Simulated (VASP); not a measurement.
# Tc: formation energy of a vacancy on the Tc site, part 2 of 3

Wanted: what a vacancy on the Tc site costs in Tc and how the lattice relaxes round it. The start is a computed cell from the Materials Project.

VASP 6.6.1; r2SCAN; plane waves and PAW (Tc).

So far. Step 2 (The host at zero pressure): The run ended after 4 ionic steps, 0.004 eV below its first step, once forces and stress met EDIFFG = -0.02.

### Step 3. The perfect supercell

System of this step: Tc. The structure is hexagonal, space group P6_3/mmc (No. 194). Conventional cell: a = 2.727 Å, b = 2.727 Å, c = 8.796 Å, α = 90.00°, β = 90.00°, γ = 120.00°. Tc has 12 Tc at 2.70 to 2.73 Å nearest. Nearest to Tc lie 12 Tc at 2.70 to 2.73 Å.

The same cell, mesh and cutoff without the defect give the energy to subtract and, in a gapped host, the band edges to count from, so that most errors cancel.

INCAR reads:

```
SYSTEM = Tc
PREC = Normal
ENCUT = 300
EDIFF = 1E-05
NELM = 120
ISMEAR = 1
SIGMA = 0.2
LREAL = Auto
ALGO = Normal
METAGGA = R2SCAN
LASPH = .TRUE.
NBANDS = 152
LORBIT = 11
LWAVE = .FALSE.
LCHARG = .FALSE.
KPAR = 4
```

POSCAR reads:

```
Tc
1.0
    8.1805848957      0.0000000000      0.0000000000
   -4.0902924477      7.0845943374      0.0000000000
    0.0000000000      0.0000000000      8.7962974775
Tc
36
Direct
    0.2222222222      0.1111111111      0.7500000000
    0.2222222222      0.4444444444      0.7500000000
    0.2222222222      0.7777777778      0.7500000000
    0.5555555556      0.1111111111      0.7500000000
    0.5555555556      0.4444444444      0.7500000000
    0.5555555556      0.7777777778      0.7500000000
    0.8888888889      0.1111111111      0.7500000000
    0.8888888889      0.4444444444      0.7500000000
    0.8888888889      0.7777777778      0.7500000000
    0.0000000000      0.0000000000      0.5000000000
    0.0000000000      0.3333333333      0.5000000000
    0.0000000000      0.6666666667      0.5000000000
    0.3333333333      0.0000000000      0.5000000000
    0.3333333333      0.3333333333      0.5000000000
    0.3333333333      0.6666666667      0.5000000000
    0.6666666667      0.0000000000      0.5000000000
    0.6666666667      0.3333333333      0.5000000000
    0.6666666667      0.6666666667      0.5000000000
    0.1111111111      0.2222222222      0.2500000000
    0.1111111111      0.5555555556      0.2500000000
    0.1111111111      0.8888888889      0.2500000000
    0.4444444444      0.2222222222      0.2500000000
    0.4444444444      0.5555555556      0.2500000000
    0.4444444444      0.8888888889      0.2500000000
    0.7777777778      0.2222222222      0.2500000000
    0.7777777778      0.5555555556      0.2500000000
    0.7777777778      0.8888888889      0.2500000000
    0.0000000000      0.0000000000      0.0000000000
    0.0000000000      0.3333333333      0.0000000000
    0.0000000000      0.6666666667      0.0000000000
    0.3333333333      0.0000000000      0.0000000000
    0.3333333333      0.3333333333      0.0000000000
    0.3333333333      0.6666666667      0.0000000000
    0.6666666667      0.0000000000      0.0000000000
    0.6666666667      0.3333333333      0.0000000000
    0.6666666667      0.6666666667      0.0000000000
```

KPOINTS reads:

```
Automatic mesh
0
Gamma
5 5 4
0 0 0
```

The projector-augmented-wave data sets are Tc (PBE family, release 64).

The run is started by

```bash
$ mpirun -np 4 vasp_std
```

The program printed:

```text
[banner, memory and clock lines left out]
running    4 mpi-ranks, on    1 nodes
 distrk:  each k-point on    1 cores,    4 groups
 distr:  one band on    1 cores,    1 groups

 POSCAR found type information on POSCAR Tc
 POSCAR found :  1 types and      36 ions
 [... a notice as in an earlier step ...]

 LDA part: xc-table for (None), standard interpolation
 POSCAR, INCAR and KPOINTS ok, starting setup
 FFT: planning ... GRIDC
 FFT: planning ... GRID_SOFT
 FFT: planning ... GRID
 WAVECAR not read
 entering main loop
       N       E                     dE             d eps       ncg     rms          rms(c)
DAV:   1     0.236018257154E+03    0.23602E+03   -0.86709E+04  4584   0.101E+03
DAV:   2    -0.855702094417E+03   -0.10917E+04   -0.10252E+04  4880   0.242E+02
DAV:   3    -0.969242718627E+03   -0.11354E+03   -0.10536E+03  7144   0.548E+01
DAV:   4    -0.975583897967E+03   -0.63412E+01   -0.61117E+01  6416   0.137E+01
DAV:   5    -0.975800333965E+03   -0.21644E+00   -0.21286E+00  6648   0.256E+00    0.934E+01
DAV:   6    -0.938315758768E+03    0.37485E+02   -0.31033E+01  5136   0.151E+01    0.337E+01
DAV:   7    -0.935402174220E+03    0.29136E+01   -0.91937E+00  5528   0.836E+00    0.283E+00
DAV:   8    -0.935331092341E+03    0.71082E-01   -0.97609E-01  6784   0.232E+00    0.244E+00
DAV:   9    -0.935161082932E+03    0.17001E+00   -0.53509E-01  6456   0.167E+00    0.144E+00
DAV:  10    -0.935164060932E+03   -0.29780E-02   -0.58140E-02  6232   0.611E-01    0.209E-01
DAV:  11    -0.935164591278E+03   -0.53035E-03   -0.54524E-03  6424   0.177E-01    0.158E-01
DAV:  12    -0.935164217189E+03    0.37409E-03   -0.45498E-04  6112   0.535E-02    0.571E-02
DAV:  13    -0.935164119787E+03    0.97402E-04   -0.77049E-05  5600   0.225E-02    0.134E-02
DAV:  14    -0.935164148655E+03   -0.28868E-04   -0.66024E-06  3000   0.722E-03    0.367E-03
DAV:  15    -0.935164157060E+03   -0.84044E-05   -0.12174E-06  2904   0.232E-03
   1 F= -.93516416E+03 E0= -.93516915E+03  d E =0.149872E-01
```

The job ended after 5.3 min (4 MPI ranks of Intel Xeon Platinum 8259CL at 2.50GHz (Skylake/Cascade Lake), shared host; peak memory 1.8 GiB).

From OUTCAR (step 3):

```text
  LATTYP: Found a hexagonal cell.
 ALAT       =     8.1805848957
 C/A-ratio  =     1.0752651051

 Found     15 irreducible k-points:

   k-points           NKPTS =     15   k-points in BZ     NKDIM =     15   number of bands    NBANDS=    152

   dimension x,y,z NGX =    36 NGY =   36 NGZ =   40
   dimension x,y,z NGXF=    72 NGYF=   72 NGZF=   80

   ENCUT  =  300.0 eV  22.05 Ry    4.70 a.u.  11.55 11.55 12.42*2*pi/ulx,y,z

   NELECT =     252.0000    total number of electrons

 E-fermi :  13.3775

 k-point     1 :       0.0000    0.0000    0.0000
  band No.  band energies     occupation
    ...
    123      13.4025      0.78994
    124      13.4025      0.78994
    125      13.4025      0.78994
    126      13.4025      0.78988
    127      13.4025      0.78988
    128      13.6250     -0.07087
    129      13.6250     -0.07087
    130      13.6250     -0.07087
    131      13.6250     -0.07087
    132      13.6250     -0.07087
    ...

 k-point     2 :       0.2000    0.0000    0.0000
  band No.  band energies     occupation
    ...
    121      13.3817      0.96393
    122      13.3817      0.96393
    123      13.3840      0.94481
    124      13.3840      0.94480
    125      13.4351      0.53412
    126      13.4597      0.36533
    127      13.5157      0.08651
    128      13.5356      0.02479
    129      13.5356      0.02478
    130      13.6904     -0.04940
    ...

  Total        0.9771521      0.9771521     -5.8438140      0.0000000      0.0000000      0.0000000
  in kB        3.0709554      3.0709554    -18.3657096      0.0000000      0.0000000      0.0000000
  external PRESSURE =      -4.0745996 kB  Pullay stress =       0.0000000 kB

  energy-cutoff  :      300.00
  volume of cell :      509.80
      direct lattice vectors                 reciprocal lattice vectors
     8.180584896  0.000000000  0.000000000     0.122240648  0.070575671  0.000000000
    -4.090292448  7.084594337  0.000000000     0.000000000  0.141151342  0.000000000
     0.000000000  0.000000000  8.796297477     0.000000000  0.000000000  0.113684195

 POSITION                                       TOTAL-FORCE (eV/Angst)
 -----------------------------------------------------------------------------------
      1.36343      0.78718      6.59722         0.000000     -0.000000      0.000000
      0.00000      3.14871      6.59722        -0.000000      0.000000      0.000000
     -1.36343      5.51024      6.59722        -0.000000     -0.000000      0.000000
      4.09029      0.78718      6.59722         0.000000     -0.000000      0.000000
      2.72686      3.14871      6.59722         0.000000      0.000000      0.000000
      1.36343      5.51024      6.59722        -0.000000      0.000000      0.000000
      6.81715      0.78718      6.59722         0.000000     -0.000000      0.000000
      5.45372      3.14871      6.59722         0.000000     -0.000000      0.000000
      4.09029      5.51024      6.59722        -0.000000      0.000000      0.000000
      0.00000      0.00000      4.39815         0.000000     -0.000000      0.000000
     -1.36343      2.36153      4.39815         0.000000     -0.000000     -0.000000
     -2.72686      4.72306      4.39815         0.000000     -0.000000      0.000000
      2.72686      0.00000      4.39815         0.000000     -0.000000     -0.000000
      1.36343      2.36153      4.39815         0.000000     -0.000000     -0.000000
     -0.00000      4.72306      4.39815         0.000000     -0.000000      0.000000
      5.45372      0.00000      4.39815         0.000000     -0.000000      0.000000
      4.09029      2.36153      4.39815         0.000000     -0.000000     -0.000000
      2.72686      4.72306      4.39815         0.000000     -0.000000      0.000000
      0.00000      1.57435      2.19907        -0.000000      0.000000      0.000000
     -1.36343      3.93589      2.19907         0.000000      0.000000      0.000000
     -2.72686      6.29742      2.19907         0.000000      0.000000      0.000000
      2.72686      1.57435      2.19907        -0.000000      0.000000      0.000000
      1.36343      3.93589      2.19907        -0.000000      0.000000      0.000000
     -0.00000      6.29742      2.19907         0.000000     -0.000000      0.000000
      5.45372      1.57435      2.19907        -0.000000      0.000000      0.000000
      4.09029      3.93589      2.19907        -0.000000      0.000000      0.000000
      2.72686      6.29742      2.19907         0.000000      0.000000      0.000000
      0.00000      0.00000      0.00000         0.000000     -0.000000     -0.000000
     -1.36343      2.36153      0.00000         0.000000     -0.000000      0.000000
     -2.72686      4.72306      0.00000         0.000000     -0.000000      0.000000
      2.72686      0.00000      0.00000         0.000000     -0.000000      0.000000
      1.36343      2.36153      0.00000         0.000000     -0.000000      0.000000
     -0.00000      4.72306      0.00000         0.000000     -0.000000      0.000000
      5.45372      0.00000      0.00000         0.000000     -0.000000     -0.000000
      4.09029      2.36153      0.00000         0.000000     -0.000000      0.000000
      2.72686      4.72306      0.00000         0.000000     -0.000000     -0.000000
 -----------------------------------------------------------------------------------
    total drift:                               -0.000000      0.000000     -0.000000

  FREE ENERGIE OF THE ION-ELECTRON SYSTEM (eV)
  ---------------------------------------------------
  free  energy   TOTEN  =      -935.1641570596 eV

  energy  without entropy=     -935.1791442718  energy(sigma->0) =     -935.16915280

 total charge
# of ion       s       p       d       tot
------------------------------------------
    1        0.577   0.737   5.406   6.720
    2        0.577   0.737   5.406   6.720
    3        0.577   0.737   5.406   6.720
    4        0.577   0.737   5.406   6.720
    5        0.577   0.737   5.406   6.720
    6        0.577   0.737   5.406   6.720
    7        0.577   0.737   5.406   6.720
    8        0.577   0.737   5.406   6.720
    9        0.577   0.737   5.406   6.720
   10        0.575   0.732   5.444   6.751
   11        0.575   0.732   5.444   6.751
   12        0.575   0.732   5.444   6.751
   13        0.575   0.732   5.444   6.751
   14        0.575   0.732   5.444   6.751
   15        0.575   0.732   5.444   6.751
   16        0.575   0.732   5.444   6.751
   17        0.575   0.732   5.444   6.751
   18        0.575   0.732   5.444   6.751
   19        0.577   0.737   5.406   6.720
   20        0.577   0.737   5.406   6.720
   21        0.577   0.737   5.406   6.720
   22        0.577   0.737   5.406   6.720
   23        0.577   0.737   5.406   6.720
   24        0.577   0.737   5.406   6.720
   25        0.577   0.737   5.406   6.720
   26        0.577   0.737   5.406   6.720
   27        0.577   0.737   5.406   6.720
   28        0.575   0.732   5.444   6.751
   29        0.575   0.732   5.444   6.751
   30        0.575   0.732   5.444   6.751
   31        0.575   0.732   5.444   6.751
   32        0.575   0.732   5.444   6.751
   33        0.575   0.732   5.444   6.751
   34        0.575   0.732   5.444   6.751
   35        0.575   0.732   5.444   6.751
   36        0.575   0.732   5.444   6.751
--------------------------------------------------
tot         20.745  26.451 195.294 242.490

[... 2 parts as in an earlier step ...]

[... 7 further parts left out ...]
```

Numbers from this step:

- electronic cycles: 15
- electrons: 252
- free energy (TOTEN): -935.1642 eV
- energy at zero smearing: -935.1692 eV
- Fermi energy: 13.38 eV

The host is treated as a metal, as its relaxation found a gap under 0.3 eV or none, and only the neutral defect is run.

[end of part 2 of 3]

[Lines on the potential files, build, host, timing and source positions are cut from VASP's logs without a mark.]

[Logs are printed without paths, hosts, clocks, repeated set-up lines and the standing remarks that a program may print on its own settings, such as how far it seeks lower states.]

[Hosts, paths, dates, database ids (printed as entryN), source tags and the programs' standing remarks are cut or masked in the printed files.]

[In band tables of VASP the shares of atoms and orbitals are scaled to a sum of 1 inside the atoms' spheres.]

[Runs that stopped without an error message from VASP are left out.]
